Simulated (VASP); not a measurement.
# HfRu (Pm-3m) in VASP: notebook

The runs below take HfRu through single point, with PBE.

All numbers are computed with VASP 6.6.1; they aren't measurements. Logs are shortened: lines on timing, memory, paths and dates and some standing lists are left out, and cuts for length are marked.

## 1. Starting point

It takes space group Pm-3m (No. 221, cubic). Conventional cell: a = 3.225 Å, b = 3.225 Å, c = 3.225 Å, α = 90.00°, β = 90.00°, γ = 90.00°. Around Hf (site symmetry m-3m) lie 8 Ru at 2.79 Å. Around Ru (site symmetry m-3m) lie 8 Hf at 2.79 Å.

## 2. Single point, PBE

Input file INCAR:

```
SYSTEM = HfRu
PREC = Accurate ; ENCUT = 520
EDIFF = 1E-6 ; ISMEAR = 0
SIGMA = 0.1 ; LREAL = .False.
LASPH = .True. ; NELM = 100
ALGO = Normal ; ISIF = 2
LWAVE = .False. ; LCHARG = .False.
GGA = PE ; NBANDS = 19
```

Input file KPOINTS:

```
Automatic mesh
0
Gamma
  4 4 4
  0 0 0
```

Input file POSCAR:

```
HfRu
1.0
    3.2250000000      0.0000000000      0.0000000000
    0.0000000000      3.2250000000      0.0000000000
    0.0000000000      0.0000000000      3.2250000000
Hf Ru
1 1
Direct
    0.0000000000      0.0000000000      0.0000000000
    0.5000000000      0.5000000000      0.5000000000
```

Potentials or basis: VASP PAW PBE potentials, release 64 (Hf_pv, Ru_pv).

The run is started by

```bash
$ cat potpaw_PBE.64/Hf_pv/POTCAR potpaw_PBE.64/Ru_pv/POTCAR > POTCAR
$ mpirun -np 1 vasp_std > vasp.out
```

OUTCAR:

```text
SYSTEM = HfRu
   PREC = Accurate
   ENCUT = 520
   EDIFF = 1E-6
   ISMEAR = 0
   LREAL = .False.
   LASPH = .True.
   NELM = 100
   ISIF = 2
   GGA = PE

 ion  position               nearest neighbor table
   1  0.000  0.000  0.000-   2 2.79   2 2.79   2 2.79   2 2.79   2 2.79   2 2.79   2 2.79   2 2.79

   2  0.500  0.500  0.500-   1 2.79   1 2.79   1 2.79   1 2.79   1 2.79   1 2.79   1 2.79   1 2.79

  LATTYP: Found a simple cubic cell.
 ALAT       =     3.2250000000

  Lattice vectors:

 A1 = (   3.2250000000,   0.0000000000,   0.0000000000)
 A2 = (   0.0000000000,   3.2250000000,   0.0000000000)
 A3 = (   0.0000000000,   0.0000000000,   3.2250000000)

Analysis of symmetry for initial positions (statically):
=====================================================================
 Subroutine PRICEL returns:
 Original cell was already a primitive cell.

 Routine SETGRP: Setting up the symmetry group for a
 simple cubic supercell.

 Subroutine GETGRP returns: Found 48 space group operations
 (whereof 48 operations were pure point group operations)
 out of a pool of 48 trial point group operations.

The static configuration has the point symmetry O_h .

Analysis of symmetry for dynamics (positions and initial velocities):
=====================================================================
 Subroutine PRICEL returns:
 Original cell was already a primitive cell.

 Routine SETGRP: Setting up the symmetry group for a
 simple cubic supercell.

 Subroutine GETGRP returns: Found 48 space group operations
 (whereof 48 operations were pure point group operations)
 out of a pool of 48 trial point group operations.

The dynamic configuration has the point symmetry O_h .

 Subroutine INISYM returns: Found 48 space group operations
 (whereof 48 operations are pure point group operations),
 and found     1 'primitive' translations

----------------------------------------------------------------------------------------

                                     Primitive cell

  volume of cell :      33.5420

  direct lattice vectors                    reciprocal lattice vectors
     3.225000000  0.000000000  0.000000000     0.310077519  0.000000000  0.000000000
     0.000000000  3.225000000  0.000000000     0.000000000  0.310077519  0.000000000
     0.000000000  0.000000000  3.225000000     0.000000000  0.000000000  0.310077519

  length of vectors
     3.225000000  3.225000000  3.225000000     0.310077519  0.310077519  0.310077519

  position of ions in fractional coordinates (direct lattice)
     0.000000000  0.000000000  0.000000000
     0.500000000  0.500000000  0.500000000

  ion indices of the primitive-cell ions
   primitive index   ion index
                 1           1
                 2           2

----------------------------------------------------------------------------------------

 KPOINTS: Automatic mesh

Automatic generation of k-mesh.
 Grid dimensions read from file:
 generate k-points for:    4    4    4

 Generating k-lattice:

  Cartesian coordinates                     Fractional coordinates (reciprocal lattice)
     0.077519380  0.000000000  0.000000000     0.250000000  0.000000000  0.000000000
     0.000000000  0.077519380  0.000000000     0.000000000  0.250000000  0.000000000
     0.000000000  0.000000000  0.077519380     0.000000000  0.000000000  0.250000000

  Length of vectors
     0.077519380  0.077519380  0.077519380

  Shift w.r.t. Gamma in fractional coordinates (k-lattice)
     0.000000000  0.000000000  0.000000000

 Subroutine IBZKPT returns following result:
 ===========================================

 Found     10 irreducible k-points:

 Following reciprocal coordinates:
            Coordinates               Weight
  0.000000  0.000000  0.000000      1.000000
  0.250000  0.000000  0.000000      6.000000
  0.500000  0.000000  0.000000      3.000000
  0.250000  0.250000  0.000000     12.000000
  0.500000  0.250000  0.000000     12.000000
  0.500000  0.500000  0.000000      3.000000
  0.250000  0.250000  0.250000      8.000000
  0.500000  0.250000  0.250000     12.000000
  0.500000  0.500000  0.250000      6.000000
  0.500000  0.500000  0.500000      1.000000
   k-points           NKPTS =     10   k-points in BZ     NKDIM =     10   number of bands    NBANDS=     19
   number of dos      NEDOS =    301   number of ions     NIONS =      2
   total plane-waves  NPLWV =  13824
   dimension x,y,z NGX =    24 NGY =   24 NGZ =   24
   dimension x,y,z NGXF=    48 NGYF=   48 NGZF=   48
   ions per type =               1   1
   NGX,Y,Z   is equivalent  to a cutoff of  12.37, 12.37, 12.37 a.u.
   NGXF,Y,Z  is equivalent  to a cutoff of  24.74, 24.74, 24.74 a.u.
 SYSTEM =  HfRu
   PREC   = accura    normal or accurate (medium, high low for compatibility)
   ISTART =      0    job   : 0-new  1-cont  2-samecut
   ICHARG =      2    charge: 1-file 2-atom 10-const
   ISPIN  =      1    spin polarized calculation?
   LNONCOLLINEAR =      F non collinear calculations
   LSORBIT =      F    spin-orbit coupling
   LASPH  =      T    aspherical Exc in radial PAW
   ENCUT  =  520.0 eV  38.22 Ry    6.18 a.u.   6.00  6.00  6.00*2*pi/ulx,y,z
   NELM   =    100;   NELMIN=  2; NELMDL= -5     # of ELM steps
   EDIFF  = 0.1E-05   stopping-criterion for ELM
   LREAL  =      F    real-space projection
   EDIFFG = 0.1E-04   stopping-criterion for IOM
   NSW    =      0    number of steps for IOM
   IBRION =     -1    ionic relax: 0-MD 1-quasi-New 2-CG
   NFREE  =      0    steps in history (QN), initial steepest desc. (CG)
   ISIF   =      2    stress and relaxation
   ISYM   =      2    0-nonsym 1-usesym 2-fastsym
   POTIM  = 0.5000    time-step for ionic-motion
   TEBEG  =    0.0;   TEEND  =   0.0 temperature during run
   PSTRESS=    0.0 pullay stress
   NELECT =      24.0000    total number of electrons
   NUPDOWN=      -1.0000    fix difference up-down
   EMIN   =  10.00;   EMAX   =-10.00  energy-range for DOS
   EFERMI =   0.00;   METHOD = LEGACY
   ISMEAR =     0;   SIGMA  =   0.10  broadening in eV -4-tet -1-fermi 0-gaus
   EFERMI_NEDOS =   21; number of points for ismear=-14 and -15
   IALGO  =     38    algorithm
   IMIX   =      4    mixing-type and parameters
     AMIX     =   0.40;   BMIX     =  1.00
     AMIX_MAG =   1.60;   BMIX_MAG =  1.00
  volume/ion in A,a.u.               =      16.77       113.18
  Fermi-wavevector in a.u.,A,eV,Ry     =   1.464251  2.767033 29.171312  2.144031
  Thomas-Fermi vector in A             =   2.580249
   LORBIT       =      0    0 simple, 1 ext, 2 COOP (PROOUT), +10 PAW based schemes
   GGA     = PE    functional components
   LHFCALC =     F    Hartree Fock is set to
   AEXX    =    0.0000 exact exchange contribution
   IVDW    =     0    specifies the selected vdW correction
   LEPSILON=     F    determine dielectric tensor
   LRPA    =     F    only Hartree local field effects (RPA)
 non-spin polarized calculation
 Gauss-broadening in eV      SIGMA  =   0.10
  energy-cutoff  :      520.00
  volume of cell :       33.54
 maximum number of plane-waves:       920
 NGX is ok and might be reduce to    24
   NGX = 11   NGY = 11   NGZ = 11

 number of electron      24.0000010 magnetization

 Free energy of the ion-electron system (eV)
  ---------------------------------------------------
  ext. energy  EPLUGINS =         0.00000000
  ---------------------------------------------------
  free energy    TOTEN  =       -20.61988456 eV

  energy without entropy =      -20.61224447  energy(sigma->0) =      -20.61606452

 E-fermi :   8.5471     XC(G=0): -12.7609

 val. band max:        8.2043046759   @ k =   0.5000   0.5000   0.2500
 cond. band min:       8.5594484731   @ k =   0.5000   0.5000   0.0000
 fundamental gap:      0.3551437972
 Fermi energy:         8.5471498052

 k-point     1 :       0.0000    0.0000    0.0000
  band No.  band energies     occupation
      1     -34.1181      2.00000
      2     -34.1181      2.00000
      3     -34.1180      2.00000
      4     -21.7410      2.00000
      5     -21.7410      2.00000
      6     -21.7410      2.00000
[... 11 lines left out ...]
     18      17.1432      0.00000
     19      17.1432      0.00000

 k-point     2 :       0.2500    0.0000    0.0000
  band No.  band energies     occupation
      1     -34.1590      2.00000
      2     -34.1120      2.00000
      3     -34.1120      2.00000
      4     -21.9497      2.00000
      5     -21.7362      2.00000
      6     -21.7362      2.00000
[... 11 lines left out ...]
     18      14.7686      0.00000
     19      19.5695      0.00000

 k-point     3 :       0.5000    0.0000    0.0000
  band No.  band energies     occupation
      1     -34.1996      2.00000
      2     -34.1058      2.00000
      3     -34.1058      2.00000
      4     -22.1507      2.00000
      5     -21.7313      2.00000
      6     -21.7313      2.00000
[... 11 lines left out ...]
     18      14.9278      0.00000
     19      19.5676      0.00000

 k-point     4 :       0.2500    0.2500    0.0000
  band No.  band energies     occupation
      1     -34.1610      2.00000
      2     -34.1531      2.00000
      3     -34.1067      2.00000
      4     -21.9437      2.00000
      5     -21.9040      2.00000
      6     -21.7236      2.00000
[... 11 lines left out ...]
     18      16.2170      0.00000
     19      18.9958      0.00000

 k-point     5 :       0.5000    0.2500    0.0000
  band No.  band energies     occupation
      1     -34.2017      2.00000
      2     -34.1551      2.00000
      3     -34.1015      2.00000
      4     -22.1050      2.00000
      5     -21.8981      2.00000
      6     -21.7109      2.00000
[... 11 lines left out ...]
     18      15.0753      0.00000
     19      20.1012      0.00000

 k-point     6 :       0.5000    0.5000    0.0000
  band No.  band energies     occupation
      1     -34.2040      2.00000
      2     -34.2040      2.00000
      3     -34.0973      2.00000
      4     -22.0595      2.00000
      5     -22.0595      2.00000
      6     -21.6904      2.00000
[... 11 lines left out ...]
     18      14.8351      0.00000
     19      18.5646      0.00000

 k-point     7 :       0.2500    0.2500    0.2500
  band No.  band energies     occupation
      1     -34.1534      2.00000
      2     -34.1534      2.00000
      3     -34.1513      2.00000
      4     -21.9156      2.00000
      5     -21.9025      2.00000
      6     -21.9025      2.00000
[... 11 lines left out ...]
     18      18.6831      0.00000
     19      19.5774      0.00000

 k-point     8 :       0.5000    0.2500    0.2500
  band No.  band energies     occupation
      1     -34.1982      2.00000
      2     -34.1510      2.00000
      3     -34.1458      2.00000
      4     -22.0839      2.00000
      5     -21.9010      2.00000
      6     -21.8788      2.00000
[... 11 lines left out ...]
     18      16.0755      0.00000
     19      19.8921      0.00000

 k-point     9 :       0.5000    0.5000    0.2500
  band No.  band energies     occupation
      1     -34.1948      2.00000
      2     -34.1948      2.00000
      3     -34.1416      2.00000
      4     -22.0630      2.00000
      5     -22.0630      2.00000
      6     -21.8817      2.00000
[... 11 lines left out ...]
     18      16.4478      0.00000
     19      17.8432      0.00000

 k-point    10 :       0.5000    0.5000    0.5000
  band No.  band energies     occupation
      1     -34.1856      2.00000
      2     -34.1856      2.00000
      3     -34.1856      2.00000
      4     -22.0665      2.00000
      5     -22.0665      2.00000
      6     -22.0665      2.00000
[... 11 lines left out ...]
     18      17.6270      0.00000
     19      18.5177      0.00000

------------------------ aborting loop because EDIFF is reached ----------------------------------------

  FORCE on cell =-STRESS in cart. coord.  units (eV):
  Direction    XX          YY          ZZ          XY          YZ          ZX
  --------------------------------------------------------------------------------------
  -------------------------------------------------------------------------------------
  Total        0.8161918      0.8161918      0.8161918     -0.0000000      0.0000000     -0.0000000
  in kB       38.9864488     38.9864488     38.9864488     -0.0000000      0.0000000     -0.0000000
  external PRESSURE =      38.9864488 kB  Pullay stress =       0.0000000 kB

 VOLUME and BASIS-vectors are now :
 -----------------------------------------------------------------------------
  energy-cutoff  :      520.00
  volume of cell :       33.54
      direct lattice vectors                 reciprocal lattice vectors
     3.225000000  0.000000000  0.000000000     0.310077519  0.000000000  0.000000000
     0.000000000  3.225000000  0.000000000     0.000000000  0.310077519  0.000000000
     0.000000000  0.000000000  3.225000000     0.000000000  0.000000000  0.310077519

 POSITION                                       TOTAL-FORCE (eV/Angst)
 -----------------------------------------------------------------------------------
      0.00000      0.00000      0.00000         0.000000      0.000000      0.000000
      1.61250      1.61250      1.61250         0.000000      0.000000      0.000000
 -----------------------------------------------------------------------------------
    total drift:                                0.000000      0.000000     -0.000000

  FREE ENERGIE OF THE ION-ELECTRON SYSTEM (eV)
  ---------------------------------------------------
  free  energy   TOTEN  =       -20.6198845614 eV

  energy  without entropy=      -20.6122444721  energy(sigma->0) =      -20.61606452
```

It took 4.7 s on 1 thread of Intel Xeon Platinum 8488C (Sapphire Rapids), shared host; peak memory 0.13 GiB.

Results:

| Item | Value |
| --- | --- |
| Free energy | -20.6199 eV |
| Pressure | 3.9 GPa |
| Band gap on the k mesh | none (metal or under the smearing width) |

Levels at points of the mesh, in eV from the Fermi level:
| k point | band 8 | band 9 | band 10 | band 11 | band 12 | band 13 | band 14 | band 15 | band 16 | band 17 |
| --- | --- | --- | --- | --- | --- | --- | --- | --- | --- | --- |
| (0.00, 0.00, 0.00) | -4.91 | -4.91 | -1.63 | -1.63 | -1.63 | 2.21 | 2.21 | 5.85 | 5.85 | 5.85 |
| (0.50, 0.00, 0.00) | -3.87 | -3.27 | -1.79 | -1.79 | -0.93 | -0.77 | 1.20 | 1.63 | 1.63 | 4.35 |
| (0.50, 0.50, 0.00) | -4.97 | -3.13 | -3.13 | 0.01 | 0.79 | 1.34 | 1.34 | 2.96 | 5.78 | 5.78 |
| (0.50, 0.50, 0.50) | -2.96 | -2.96 | -1.71 | -1.71 | -1.71 | 0.09 | 0.09 | 6.50 | 6.50 | 7.04 |

Caveat: the k mesh is coarse (spacing up to 0.49 Å⁻¹), so the values aren't converged. The run has no spin-orbit coupling, so splittings on Hf are missing.

(Part 1 of 2 ends here.)
